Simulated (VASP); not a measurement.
# Ti2AlC (P6_3/mmc) in VASP: relaxation of shape and atoms at fixed volume with PBEsol

Aim: the relaxation of shape and atoms at fixed volume of Ti2AlC with PBEsol.

All numbers are computed with VASP 6.6.1; they aren't measurements. Logs are shortened: lines on timing, memory, paths and dates and some standing lists are left out, and cuts for length are marked.

### 1 The cell of the first run

The structure is hexagonal, space group P6_3/mmc (No. 194). The conventional cell has a = 3.132 Å, b = 3.132 Å, c = 14.112 Å, α = 90.00°, β = 90.00°, γ = 120.00°. Ti (site symmetry 3m) has 3 C at 2.14 Å within 2.8 Å. Al (site symmetry -6m2) has 6 Ti at 2.99 Å and 6 Al at 3.13 Å and 6 C at 3.96 Å within 4.0 Å. Within 2.8 Å of C (site symmetry -3m) lie 6 Ti at 2.14 Å.

### 2 Relaxation of shape and atoms at fixed volume, PBEsol (14.99 Å³/atom)

INCAR

```
SYSTEM = Ti2AlC
ALGO     = Normal         ! electronic algorithm
EDIFF    = 1E-7           ! SCF threshold, eV
EDIFFG   = -0.01          ! ionic threshold
ENCUT    = 600            ! plane-wave cutoff, eV
GGA      = PS             ! functional
IBRION   = 2              ! ionic algorithm
ISIF     = 4              ! what is computed and relaxed
ISMEAR   = 0              ! smearing method
LASPH    = .TRUE.         ! aspherical terms in the spheres
LCHARG   = .FALSE.        ! write CHGCAR
LREAL    = .FALSE.        ! projectors in reciprocal space
LWAVE    = .FALSE.        ! write WAVECAR
NELM     = 60             ! most SCF steps
NSW      = 50             ! ionic steps
PREC     = Accurate       ! precision mode
SIGMA    = 0.1            ! smearing width, eV
```

KPOINTS

```
k-points
0
G
  12 12 4
  0 0 0
```

POSCAR

```
Ti2AlC
1.0
    3.1320177924      0.0000000000      0.0000000000
   -1.5660088962      2.7124069733      0.0000000000
    0.0000000000      0.0000000000     14.1122720549
Ti Al C
4 2 2
Direct
    0.3333333333      0.6666666667      0.0813648339
    0.6666666667      0.3333333333      0.5813648339
    0.6666666667      0.3333333333      0.9186351661
    0.3333333333      0.6666666667      0.4186351661
    0.3333333333      0.6666666667      0.7500000000
    0.6666666667      0.3333333333      0.2500000000
    0.0000000000      0.0000000000      0.0000000000
    0.0000000000      0.0000000000      0.5000000000
```

Potentials or basis: VASP PAW PBE potentials, release 64 (Ti_sv, Al, C).

Launch:

```
$ cat potpaw_PBE.64/Ti_sv/POTCAR potpaw_PBE.64/Al/POTCAR potpaw_PBE.64/C/POTCAR > POTCAR
$ mpirun -np 1 vasp_std > vasp.out
```

OUTCAR:

```text
SYSTEM = Ti2AlC
   EDIFF = 1E-7
   EDIFFG = -0.01
   ENCUT = 600
   GGA = PS
   IBRION = 2
   ISIF = 4
   ISMEAR = 0
   LASPH = .TRUE.
   LREAL = .FALSE.
   NELM = 60
   NSW = 50
   PREC = Accurate

 ion  position               nearest neighbor table
   1  0.333  0.667  0.081-   7 2.14   7 2.14   7 2.14   6 2.99   6 2.99   6 2.99
   2  0.667  0.333  0.581-   8 2.14   8 2.14   8 2.14   5 2.99   5 2.99   5 2.99
   3  0.667  0.333  0.919-   7 2.14   7 2.14   7 2.14   5 2.99   5 2.99   5 2.99
   4  0.333  0.667  0.419-   8 2.14   8 2.14   8 2.14   6 2.99   6 2.99   6 2.99
   5  0.333  0.667  0.750-   2 2.99   3 2.99   2 2.99   3 2.99   2 2.99   3 2.99
   6  0.667  0.333  0.250-   1 2.99   4 2.99   1 2.99   4 2.99   1 2.99   4 2.99
   7  0.000  0.000  0.000-   1 2.14   3 2.14   1 2.14   3 2.14   3 2.14   1 2.14
   8  0.000  0.000  0.500-   2 2.14   4 2.14   4 2.14   2 2.14   2 2.14   4 2.14

  LATTYP: Found a hexagonal cell.
 ALAT       =     3.1320177924
 C/A-ratio  =     4.5058083926

  Lattice vectors:

 A1 = (   3.1320177924,   0.0000000000,   0.0000000000)
 A2 = (  -1.5660088962,   2.7124069733,   0.0000000000)
 A3 = (   0.0000000000,   0.0000000000,  14.1122720549)

Analysis of symmetry for initial positions (statically):
=====================================================================
 Subroutine PRICEL returns:
 Original cell was already a primitive cell.

 Routine SETGRP: Setting up the symmetry group for a
 hexagonal supercell.

 Subroutine GETGRP returns: Found 24 space group operations
 (whereof 12 operations were pure point group operations)
 out of a pool of 24 trial point group operations.

The static configuration has the point symmetry D_3d.
 The point group associated with its full space group is D_6h.

Analysis of symmetry for dynamics (positions and initial velocities):
=====================================================================
 Subroutine PRICEL returns:
 Original cell was already a primitive cell.

 Routine SETGRP: Setting up the symmetry group for a
 hexagonal supercell.

 Subroutine GETGRP returns: Found 24 space group operations
 (whereof 12 operations were pure point group operations)
 out of a pool of 24 trial point group operations.

The dynamic configuration has the point symmetry D_3d.
 The point group associated with its full space group is D_6h.

 Subroutine INISYM returns: Found 24 space group operations
 (whereof 12 operations are pure point group operations),
 and found     1 'primitive' translations

----------------------------------------------------------------------------------------

                                     Primitive cell

  volume of cell :     119.8881

  direct lattice vectors                    reciprocal lattice vectors
     3.132017792  0.000000000  0.000000000     0.319282988  0.184338119  0.000000000
    -1.566008896  2.712406973  0.000000000     0.000000000  0.368676238  0.000000000
     0.000000000  0.000000000 14.112272055     0.000000000  0.000000000  0.070860312

  length of vectors
     3.132017792  3.132017792 14.112272055     0.368676238  0.368676238  0.070860312

  position of ions in fractional coordinates (direct lattice)
     0.333333333  0.666666667  0.081364834
     0.666666667  0.333333333  0.581364834
     0.666666667  0.333333333  0.918635166
     0.333333333  0.666666667  0.418635166
     0.333333333  0.666666667  0.750000000
     0.666666667  0.333333333  0.250000000
     0.000000000  0.000000000  0.000000000
     0.000000000  0.000000000  0.500000000

  ion indices of the primitive-cell ions
   primitive index   ion index
                 1           1
                 2           2
                 3           3
                 4           4
                 5           5
                 6           6
                 7           7
                 8           8

----------------------------------------------------------------------------------------

 KPOINTS: k-points

Automatic generation of k-mesh.
 Grid dimensions read from file:
 generate k-points for:   12   12    4

 Generating k-lattice:

  Cartesian coordinates                     Fractional coordinates (reciprocal lattice)
     0.026606916  0.015361510  0.000000000     0.083333333  0.000000000  0.000000000
     0.000000000  0.030723020  0.000000000     0.000000000  0.083333333  0.000000000
     0.000000000  0.000000000  0.017715078     0.000000000  0.000000000  0.250000000

  Length of vectors
     0.030723020  0.030723020  0.017715078

  Shift w.r.t. Gamma in fractional coordinates (k-lattice)
     0.000000000  0.000000000  0.000000000

 Subroutine IBZKPT returns following result:
 ===========================================

 Found     57 irreducible k-points:

 Following reciprocal coordinates:
            Coordinates               Weight
  0.000000  0.000000  0.000000      1.000000
  0.083333  0.000000  0.000000      6.000000
  0.166667  0.000000  0.000000      6.000000
  0.250000  0.000000  0.000000      6.000000
  0.333333  0.000000  0.000000      6.000000
  0.416667  0.000000  0.000000      6.000000
[... 16 lines left out ...]
  0.250000  0.000000  0.250000     12.000000
  0.333333  0.000000  0.250000     12.000000
 [... further k-points ...]
   k-points           NKPTS =     57   k-points in BZ     NKDIM =     57   number of bands    NBANDS=     37
   number of dos      NEDOS =    301   number of ions     NIONS =      8
   total plane-waves  NPLWV =  94080
   dimension x,y,z NGX =    28 NGY =   28 NGZ =  120
   dimension x,y,z NGXF=    56 NGYF=   56 NGZF=  240
   ions per type =               4   2   2
   NGX,Y,Z   is equivalent  to a cutoff of  14.86, 14.86, 14.14 a.u.
   NGXF,Y,Z  is equivalent  to a cutoff of  29.72, 29.72, 28.27 a.u.
 SYSTEM =  Ti2AlC
   PREC   = accura    normal or accurate (medium, high low for compatibility)
   ISTART =      0    job   : 0-new  1-cont  2-samecut
   ICHARG =      2    charge: 1-file 2-atom 10-const
   ISPIN  =      1    spin polarized calculation?
   LNONCOLLINEAR =      F non collinear calculations
   LSORBIT =      F    spin-orbit coupling
   LASPH  =      T    aspherical Exc in radial PAW
   ENCUT  =  600.0 eV  44.10 Ry    6.64 a.u.   6.26  6.26 28.19*2*pi/ulx,y,z
   NELM   =     60;   NELMIN=  2; NELMDL= -5     # of ELM steps
   EDIFF  = 0.1E-06   stopping-criterion for ELM
   LREAL  =      F    real-space projection
   EDIFFG = -.1E-01   stopping-criterion for IOM
   NSW    =     50    number of steps for IOM
   IBRION =      2    ionic relax: 0-MD 1-quasi-New 2-CG
   NFREE  =      1    steps in history (QN), initial steepest desc. (CG)
   ISIF   =      4    stress and relaxation
   ISYM   =      2    0-nonsym 1-usesym 2-fastsym
   POTIM  = 0.5000    time-step for ionic-motion
   TEBEG  =    0.0;   TEEND  =   0.0 temperature during run
   PSTRESS=    0.0 pullay stress
   NELECT =      62.0000    total number of electrons
   NUPDOWN=      -1.0000    fix difference up-down
   EMIN   =  10.00;   EMAX   =-10.00  energy-range for DOS
   EFERMI =   0.00;   METHOD = LEGACY
   ISMEAR =     0;   SIGMA  =   0.10  broadening in eV -4-tet -1-fermi 0-gaus
   EFERMI_NEDOS =   21; number of points for ismear=-14 and -15
   IALGO  =     38    algorithm
   IMIX   =      4    mixing-type and parameters
     AMIX     =   0.40;   BMIX     =  1.00
     AMIX_MAG =   1.60;   BMIX_MAG =  1.00
  volume/ion in A,a.u.               =      14.99       101.13
  Fermi-wavevector in a.u.,A,eV,Ry     =   1.314055  2.483203 23.493715  1.726739
  Thomas-Fermi vector in A             =   2.444334
   LORBIT       =      0    0 simple, 1 ext, 2 COOP (PROOUT), +10 PAW based schemes
   GGA     = PS    functional components
   LHFCALC =     F    Hartree Fock is set to
   AEXX    =    0.0000 exact exchange contribution
   IVDW    =     0    specifies the selected vdW correction
   LEPSILON=     F    determine dielectric tensor
   LRPA    =     F    only Hartree local field effects (RPA)
 conjugate gradient relaxation of ions
 non-spin polarized calculation
 Gauss-broadening in eV      SIGMA  =   0.10
  energy-cutoff  :      600.00
  volume of cell :      119.89
 maximum number of plane-waves:      4041
 NGX is ok and might be reduce to    28
   NGX = 13   NGY = 13   NGZ = 57

--------------------------------------- Ionic step        1  -------------------------------------------

 number of electron      62.0000004 magnetization

 Free energy of the ion-electron system (eV)
  ---------------------------------------------------
  ext. energy  EPLUGINS =         0.00000000
  ---------------------------------------------------
  free energy    TOTEN  =       -66.45976472 eV

  energy without entropy =      -66.44855205  energy(sigma->0) =      -66.45415839

------------------------ aborting loop because EDIFF is reached ----------------------------------------

  FORCE on cell =-STRESS in cart. coord.  units (eV):
  Direction    XX          YY          ZZ          XY          YZ          ZX
  --------------------------------------------------------------------------------------
  -------------------------------------------------------------------------------------
  Total       -8.9939006     -8.9939006     -9.1256218      0.0000000     -0.0000000     -0.0000000
  in kB     -120.1939630   -120.1939630   -121.9542775      0.0000000     -0.0000000     -0.0000000
  external PRESSURE =    -120.7807345 kB  Pullay stress =       0.0000000 kB
[... 111 lines left out ...]
  energy  without entropy=      -66.4598118906  energy(sigma->0) =      -66.46522093

--------------------------------------- Ionic step        4  -------------------------------------------

 number of electron      62.0000000 magnetization

 Free energy of the ion-electron system (eV)
  ---------------------------------------------------
  ext. energy  EPLUGINS =         0.00000000
  ---------------------------------------------------
  free energy    TOTEN  =       -66.47141879 eV

  energy without entropy =      -66.46051388  energy(sigma->0) =      -66.46596634

 E-fermi :   7.2107     XC(G=0): -11.1451

 val. band max:        7.2091234560   @ k =   0.3333   0.3333   0.2500
 cond. band min:       7.2251713759   @ k =   0.2500   0.0833   0.0000
 fundamental gap:      0.0160479198
 Fermi energy:         7.2106866765

 k-point     1 :       0.0000    0.0000    0.0000
  band No.  band energies     occupation
      1     -49.3012      2.00000
      2     -49.3012      2.00000
      3     -49.2308      2.00000
      4     -49.2307      2.00000
      5     -25.9050      2.00000
      6     -25.9039      2.00000
[... 949 lines left out ...]
     36       8.8720      0.00000
     37       9.6470      0.00000

 [... further k-points ...]

------------------------ aborting loop because EDIFF is reached ----------------------------------------

  FORCE on cell =-STRESS in cart. coord.  units (eV):
  Direction    XX          YY          ZZ          XY          YZ          ZX
  --------------------------------------------------------------------------------------
  -------------------------------------------------------------------------------------
  Total       -8.4137061     -8.4137061     -8.3198891     -0.0000000      0.0000000      0.0000000
  in kB     -112.4402773   -112.4402773   -111.1865121     -0.0000000      0.0000000      0.0000000
  external PRESSURE =    -112.0223556 kB  Pullay stress =       0.0000000 kB
[... 23 lines left out ...]
  FREE ENERGIE OF THE ION-ELECTRON SYSTEM (eV)
  ---------------------------------------------------
  free  energy   TOTEN  =       -66.4714187940 eV

  energy  without entropy=      -66.4605138817  energy(sigma->0) =      -66.46596634

 reached required accuracy - stopping structural energy minimisation
```

Wall time 15 min (1 thread of Intel Xeon Platinum 8375C at 2.90GHz (Ice Lake), shared host); peak memory 0.47 GiB.

What came out:

```yaml
Free_energy: -66.4714 eV
Energy_gained_by_relaxing: 1.5 meV/atom
Ionic_steps: 4
Pressure_after_relaxing: -11.2 GPa
Band_gap_on_the_k_mesh: zero (bands 31 and 32 overlap by 1.55 eV)
```

Stress tensor (GPa, compression positive):
```
-11.24   0.00   0.00
  0.00 -11.24   0.00
  0.00   0.00 -11.12
```

The path:
| step | energy change (eV) | largest force (eV/Å) | pressure (GPa) | volume (Å³) |
| --- | --- | --- | --- | --- |
| 1 | 0.0000 | 0.3346 | -12.08 | 119.89 |
| 2 | -0.0109 | 0.0033 | -11.26 | 119.89 |
| 3 | -0.0109 | 0.0049 | -11.26 | 119.89 |
| 4 | -0.0117 | 0.0007 | -11.20 | 119.89 |

Final structure:
```
CELL_PARAMETERS angstrom
3.12924 0.00000 0.00000
-1.56462 2.71000 0.00000
0.00000 0.00000 14.13732
ATOMIC_POSITIONS crystal
Ti 0.33333 0.66667 0.08014
Ti 0.66667 0.33333 0.58014
Ti 0.66667 0.33333 0.91986
Ti 0.33333 0.66667 0.41986
Al 0.33333 0.66667 0.75000
Al 0.66667 0.33333 0.25000
C 0.00000 0.00000 0.00000
C 0.00000 0.00000 0.50000
```

Levels at points of the mesh, in eV from the Fermi level:
```
           k point  band 30  band 31  band 32  band 33  band 34  band 35
(0.00, 0.00, 0.00)     0.73     0.73     0.75     0.75     0.75     1.67
(0.50, 0.00, 0.00)    -1.23    -0.69    -0.69     1.46     1.86     2.11
(0.00, 0.00, 0.50)     0.66     0.74     0.74     0.74     0.74     1.69
(0.50, 0.00, 0.50)    -1.24    -0.69    -0.69     1.67     1.67     2.19
```

Caveat: the PAW data sets were made with another functional, which shifts forces and pressure a little.
